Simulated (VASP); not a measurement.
# BaNa2 (P6_3/mmc) in VASP: single point with r2SCAN

Aim: the single point of BaNa2 with r2SCAN.

All numbers are computed with VASP 6.6.1; they aren't measurements. Logs are shortened: lines on timing, memory, paths and dates and some standing lists are left out, and cuts for length are marked.

## (1) The cell of the first run

Symmetry: P6_3/mmc, No. 194, hexagonal system. The conventional cell has a = 7.406 Å, b = 7.406 Å, c = 11.941 Å, α = 90.00°, β = 90.00°, γ = 120.00°. Na (site symmetry -3m) has 6 Na at 3.69 Å and 6 Ba at 4.34 Å within 4.8 Å. Within 4.8 Å of Na (site symmetry mm2) lie 6 Na at 3.66 to 3.74 Å and 6 Ba at 4.27 to 4.34 Å. Within 5.6 Å of Ba (site symmetry 3m) lie 12 Na at 4.27 to 4.34 Å and 4 Ba at 4.52 Å.

## (2) Single point, r2SCAN

Input file POSCAR:

```
BaNa2
1.0
    7.4060512678      0.0000000000      0.0000000000
   -3.7030256339      6.4138285397      0.0000000000
    0.0000000000      0.0000000000     11.9407692676
Na Ba
8 4
Direct
    0.0000000000      0.0000000000      0.0000000000
    0.0000000000      0.0000000000      0.5000000000
    0.8314732471      0.6629464943      0.2500000000
    0.1685267529      0.8314732471      0.7500000000
    0.3370535057      0.1685267529      0.2500000000
    0.1685267529      0.3370535057      0.7500000000
    0.8314732471      0.1685267529      0.2500000000
    0.6629464943      0.8314732471      0.7500000000
    0.3333333333      0.6666666667      0.0608290016
    0.6666666667      0.3333333333      0.5608290016
    0.3333333333      0.6666666667      0.4391709984
    0.6666666667      0.3333333333      0.9391709984
```

Input file INCAR.step1:

```
SYSTEM = BaNa2
PREC = Accurate
ENCUT = 520
ISMEAR = -1
SIGMA = 0.1
LREAL = .False.
LASPH = .True.
NELM = 100
NBANDS = 60
GGA = PE
ALGO = Normal
EDIFF = 1E-4
LWAVE = .True.
LCHARG = .False.
```

Input file INCAR.step2:

```
SYSTEM = BaNa2
PREC = Accurate
ENCUT = 520
EDIFF = 1E-7
ISMEAR = -1
SIGMA = 0.1
LREAL = .False.
LASPH = .True.
NELM = 100
ALGO = Normal
ISIF = 2
LWAVE = .False.
LCHARG = .False.
METAGGA = R2SCAN
LMIXTAU = .True.
NBANDS = 60
ISTART = 1
```

Input file KPOINTS:

```
Automatic mesh
0
Gamma
  5 5 3
  0 0 0
```

Potentials or basis: VASP PAW PBE potentials, release 64 (Na_pv, Ba_sv).

Run with:

```
$ cat potpaw_PBE.64/Na_pv/POTCAR potpaw_PBE.64/Ba_sv/POTCAR > POTCAR
$ cp INCAR.step1 INCAR
$ mpirun -np 1 vasp_std > vasp.out
$ cp INCAR.step2 INCAR
$ mpirun -np 1 vasp_std > vasp.out
```

OUTCAR:

```text
SYSTEM = BaNa2
   PREC = Accurate
   ENCUT = 520
   EDIFF = 1E-7
   ISMEAR = -1
   LREAL = .False.
   LASPH = .True.
   NELM = 100
   ISIF = 2
   METAGGA = R2SCAN
   ISTART = 1

 ion  position               nearest neighbor table
   1  0.000  0.000  0.000-
   2  0.000  0.000  0.500-
   3  0.831  0.663  0.250-
   4  0.169  0.831  0.750-
   5  0.337  0.169  0.250-
   6  0.169  0.337  0.750-
   7  0.831  0.169  0.250-
   8  0.663  0.831  0.750-
   9  0.333  0.667  0.061-  12 4.52  12 4.52  12 4.52  11 4.52
  10  0.667  0.333  0.561-  11 4.52  11 4.52  11 4.52  12 4.52
  11  0.333  0.667  0.439-  10 4.52  10 4.52  10 4.52   9 4.52
  12  0.667  0.333  0.939-   9 4.52   9 4.52   9 4.52  10 4.52

  LATTYP: Found a hexagonal cell.
 ALAT       =     7.4060512678
 C/A-ratio  =     1.6122990290

  Lattice vectors:

 A1 = (   7.4060512678,   0.0000000000,   0.0000000000)
 A2 = (  -3.7030256339,   6.4138285397,   0.0000000000)
 A3 = (   0.0000000000,   0.0000000000,  11.9407692676)

Analysis of symmetry for initial positions (statically):
=====================================================================
 Subroutine PRICEL returns:
 Original cell was already a primitive cell.

 Routine SETGRP: Setting up the symmetry group for a
 hexagonal supercell.

 Subroutine GETGRP returns: Found 24 space group operations
 (whereof 12 operations were pure point group operations)
 out of a pool of 24 trial point group operations.

The static configuration has the point symmetry D_3d.
 The point group associated with its full space group is D_6h.

Analysis of symmetry for dynamics (positions and initial velocities):
=====================================================================
 Subroutine PRICEL returns:
 Original cell was already a primitive cell.

 Routine SETGRP: Setting up the symmetry group for a
 hexagonal supercell.

 Subroutine GETGRP returns: Found 24 space group operations
 (whereof 12 operations were pure point group operations)
 out of a pool of 24 trial point group operations.

The dynamic configuration has the point symmetry D_3d.
 The point group associated with its full space group is D_6h.

 Subroutine INISYM returns: Found 24 space group operations
 (whereof 12 operations are pure point group operations),
 and found     1 'primitive' translations

----------------------------------------------------------------------------------------

                                     Primitive cell

  volume of cell :     567.2002

  direct lattice vectors                    reciprocal lattice vectors
     7.406051268  0.000000000  0.000000000     0.135024720  0.077956559  0.000000000
    -3.703025634  6.413828540  0.000000000     0.000000000  0.155913117  0.000000000
     0.000000000  0.000000000 11.940769268     0.000000000  0.000000000  0.083746698

  length of vectors
     7.406051268  7.406051268 11.940769268     0.155913117  0.155913117  0.083746698

  position of ions in fractional coordinates (direct lattice)
     0.000000000  0.000000000  0.000000000
     0.000000000  0.000000000  0.500000000
     0.831473247  0.662946494  0.250000000
     0.168526753  0.831473247  0.750000000
     0.337053506  0.168526753  0.250000000
     0.168526753  0.337053506  0.750000000
     0.831473247  0.168526753  0.250000000
     0.662946494  0.831473247  0.750000000
     0.333333333  0.666666667  0.060829002
     0.666666667  0.333333333  0.560829002
     0.333333333  0.666666667  0.439170998
     0.666666667  0.333333333  0.939170998

  ion indices of the primitive-cell ions
   primitive index   ion index
                 1           1
                 2           2
                 3           3
                 4           4
                 5           5
                 6           6
                 7           7
                 8           8
                 9           9
                10          10
                11          11
                12          12

----------------------------------------------------------------------------------------

 KPOINTS: Automatic mesh

Automatic generation of k-mesh.
 Grid dimensions read from file:
 generate k-points for:    5    5    3

 Generating k-lattice:

  Cartesian coordinates                     Fractional coordinates (reciprocal lattice)
     0.027004944  0.015591312  0.000000000     0.200000000  0.000000000  0.000000000
     0.000000000  0.031182623  0.000000000     0.000000000  0.200000000  0.000000000
     0.000000000  0.000000000  0.027915566     0.000000000  0.000000000  0.333333333

  Length of vectors
     0.031182623  0.031182623  0.027915566

  Shift w.r.t. Gamma in fractional coordinates (k-lattice)
     0.000000000  0.000000000  0.000000000

 Subroutine IBZKPT returns following result:
 ===========================================

 Found     10 irreducible k-points:

 Following reciprocal coordinates:
            Coordinates               Weight
  0.000000  0.000000  0.000000      1.000000
  0.200000  0.000000  0.000000      6.000000
  0.400000  0.000000  0.000000      6.000000
  0.200000  0.200000  0.000000      6.000000
  0.400000  0.200000  0.000000      6.000000
  0.000000  0.000000  0.333333      2.000000
  0.200000  0.000000  0.333333     12.000000
  0.400000  0.000000  0.333333     12.000000
  0.200000  0.200000  0.333333     12.000000
  0.400000  0.200000  0.333333     12.000000
   k-points           NKPTS =     10   k-points in BZ     NKDIM =     10   number of bands    NBANDS=     60
   number of dos      NEDOS =    301   number of ions     NIONS =     12
   total plane-waves  NPLWV = 282240
   dimension x,y,z NGX =    56 NGY =   56 NGZ =   90
   dimension x,y,z NGXF=   112 NGYF=  112 NGZF=  180
   ions per type =               8   4
   NGX,Y,Z   is equivalent  to a cutoff of  12.57, 12.57, 12.53 a.u.
   NGXF,Y,Z  is equivalent  to a cutoff of  25.14, 25.14, 25.06 a.u.
 SYSTEM =  BaNa2
   PREC   = accura    normal or accurate (medium, high low for compatibility)
   ISTART =      1    job   : 0-new  1-cont  2-samecut
   ICHARG =      0    charge: 1-file 2-atom 10-const
   ISPIN  =      1    spin polarized calculation?
   LNONCOLLINEAR =      F non collinear calculations
   LSORBIT =      F    spin-orbit coupling
   LASPH  =      T    aspherical Exc in radial PAW
   ENCUT  =  520.0 eV  38.22 Ry    6.18 a.u.  13.77 13.77 22.20*2*pi/ulx,y,z
   NELM   =    100;   NELMIN=  2; NELMDL=  0     # of ELM steps
   EDIFF  = 0.1E-06   stopping-criterion for ELM
   LREAL  =      F    real-space projection
   EDIFFG = 0.1E-05   stopping-criterion for IOM
   NSW    =      0    number of steps for IOM
   IBRION =     -1    ionic relax: 0-MD 1-quasi-New 2-CG
   NFREE  =      0    steps in history (QN), initial steepest desc. (CG)
   ISIF   =      2    stress and relaxation
   ISYM   =      2    0-nonsym 1-usesym 2-fastsym
   POTIM  = 0.5000    time-step for ionic-motion
   TEBEG  =    0.0;   TEEND  =   0.0 temperature during run
   PSTRESS=    0.0 pullay stress
   NELECT =      96.0000    total number of electrons
   NUPDOWN=      -1.0000    fix difference up-down
   EMIN   =  10.00;   EMAX   =-10.00  energy-range for DOS
   EFERMI =   0.00;   METHOD = LEGACY
   ISMEAR =    -1;   SIGMA  =   0.10  broadening in eV -4-tet -1-fermi 0-gaus
   EFERMI_NEDOS =   21; number of points for ismear=-14 and -15
   IALGO  =     38    algorithm
   IMIX   =      4    mixing-type and parameters
     AMIX     =   0.40;   BMIX     =  1.00
     AMIX_MAG =   1.60;   BMIX_MAG =  1.00
  volume/ion in A,a.u.               =      47.27       318.97
  Fermi-wavevector in a.u.,A,eV,Ry     =   0.905565  1.711270 11.157438  0.820049
  Thomas-Fermi vector in A             =   2.029148
   LORBIT       =      0    0 simple, 1 ext, 2 COOP (PROOUT), +10 PAW based schemes
   METAGGA = R2SCAN    functional components
   LHFCALC =     F    Hartree Fock is set to
   AEXX    =    0.0000 exact exchange contribution
   IVDW    =     0    specifies the selected vdW correction
   LEPSILON=     F    determine dielectric tensor
   LRPA    =     F    only Hartree local field effects (RPA)
 non-spin polarized calculation
  energy-cutoff  :      520.00
  volume of cell :      567.20
 maximum number of plane-waves:     15294
 NGX is ok and might be reduce to    56
   NGX = 27   NGY = 27   NGZ = 45

 number of electron      96.0000046 magnetization

 Free energy of the ion-electron system (eV)
  ---------------------------------------------------
  ext. energy  EPLUGINS =         0.00000000
  ---------------------------------------------------
  free energy    TOTEN  =      -134.56296606 eV

  energy without entropy =     -134.21944153  energy(sigma->0) =     -134.39120379

 E-fermi :   0.9312     XC(G=0):  -7.2467

 val. band max:        0.9273745714   @ k =   0.2000   0.0000   0.3333
 cond. band min:       0.9502101721   @ k =   0.2000   0.0000   0.3333
 fundamental gap:      0.0228356007
 Fermi energy:         0.9312161288

 k-point     1 :       0.0000    0.0000    0.0000
  band No.  band energies     occupation
      1     -29.3922      2.00000
      2     -29.3864      2.00000
      3     -29.3743      2.00000
      4     -29.3684      2.00000
      5     -24.8205      2.00000
      6     -24.8177      2.00000
[... 52 lines left out ...]
     59       2.1585      0.00001
     60       2.4443      0.00000

 k-point     2 :       0.2000    0.0000    0.0000
  band No.  band energies     occupation
      1     -29.3907      2.00000
      2     -29.3849      2.00000
      3     -29.3758      2.00000
      4     -29.3699      2.00000
      5     -24.8184      2.00000
      6     -24.8157      2.00000
[... 493 lines left out ...]
     59       2.3003      0.00000
     60       2.5100      0.00000

 k-point    10 :       0.4000    0.2000    0.3333
  band No.  band energies     occupation
      1     -29.3845      2.00000
      2     -29.3829      2.00000
      3     -29.3778      2.00000
      4     -29.3762      2.00000
      5     -24.8107      2.00000
      6     -24.8096      2.00000
[... 52 lines left out ...]
     59       2.3699      0.00000
     60       2.6605      0.00000

------------------------ aborting loop because EDIFF is reached ----------------------------------------

  FORCE on cell =-STRESS in cart. coord.  units (eV):
  Direction    XX          YY          ZZ          XY          YZ          ZX
  --------------------------------------------------------------------------------------
  -------------------------------------------------------------------------------------
  Total        0.0532501      0.0532501     -0.0732516      0.0000000     -0.0000000      0.0000000
  in kB        0.1504163      0.1504163     -0.2069146      0.0000000     -0.0000000      0.0000000
  external PRESSURE =       0.0313060 kB  Pullay stress =       0.0000000 kB

 VOLUME and BASIS-vectors are now :
 -----------------------------------------------------------------------------
  energy-cutoff  :      520.00
  volume of cell :      567.20
      direct lattice vectors                 reciprocal lattice vectors
     7.406051268  0.000000000  0.000000000     0.135024720  0.077956559  0.000000000
    -3.703025634  6.413828540  0.000000000     0.000000000  0.155913117  0.000000000
     0.000000000  0.000000000 11.940769268     0.000000000  0.000000000  0.083746698

 POSITION                                       TOTAL-FORCE (eV/Angst)
 -----------------------------------------------------------------------------------
      0.00000      0.00000      0.00000         0.000000     -0.000000      0.000000
      0.00000      0.00000      5.97038         0.000000     -0.000000      0.000000
      3.70303      4.25203      2.98519         0.000000     -0.036265     -0.000000
     -1.83085      5.33293      8.95558         0.031407     -0.018133     -0.000000
      1.87218      1.08090      2.98519         0.031407      0.018133      0.000000
      0.00000      2.16180      8.95558        -0.000000      0.036265      0.000000
      5.53387      1.08090      2.98519        -0.031407      0.018133      0.000000
      1.83085      5.33293      8.95558        -0.031407     -0.018133     -0.000000
     -0.00000      4.27589      0.72635         0.000000     -0.000000      0.003197
      3.70303      2.13794      6.69673        -0.000000     -0.000000      0.003197
     -0.00000      4.27589      5.24404         0.000000     -0.000000     -0.003197
      3.70303      2.13794     11.21442        -0.000000     -0.000000     -0.003197
 -----------------------------------------------------------------------------------
    total drift:                               -0.000000     -0.000000     -0.000000

  FREE ENERGIE OF THE ION-ELECTRON SYSTEM (eV)
  ---------------------------------------------------
  free  energy   TOTEN  =      -134.5629660578 eV

  energy  without entropy=     -134.2194415254  energy(sigma->0) =     -134.39120379
```

Wall time 58 min (1 thread of Intel Xeon 8259CL, shared host); peak memory 0.81 GiB.

What came out:

| Quantity | Value |
| --- | --- |
| Free energy | -134.5630 eV |
| Pressure | 0.0 GPa |
| Largest force | 0.036 eV/Å |
| Band gap on the k mesh | zero (bands 48 and 49 overlap by 0.33 eV) |

Forces in eV/Å, atoms in the order of the input:
```
Na   0.000  0.000  0.000
Na   0.000  0.000  0.000
Na   0.000 -0.036  0.000
Na   0.031 -0.018  0.000
Na   0.031  0.018  0.000
Na   0.000  0.036  0.000
Na  -0.031  0.018  0.000
Na  -0.031 -0.018  0.000
Ba   0.000  0.000  0.003
Ba   0.000  0.000  0.003
Ba   0.000  0.000 -0.003
Ba   0.000  0.000 -0.003
```

Levels at points of the mesh, in eV from the Fermi level:
```
           k point  band 46  band 47  band 48  band 49  band 50  band 51
(0.00, 0.00, 0.00)     0.09     0.30     0.30     0.31     0.34     0.34
```

Caveat: the PAW data sets were made with another functional, which shifts forces and pressure a little; spin-orbit coupling is left out, which moves the levels of the heavy elements.

The gap in the log of VASP goes by the Fermi energy; the results here count the filled bands.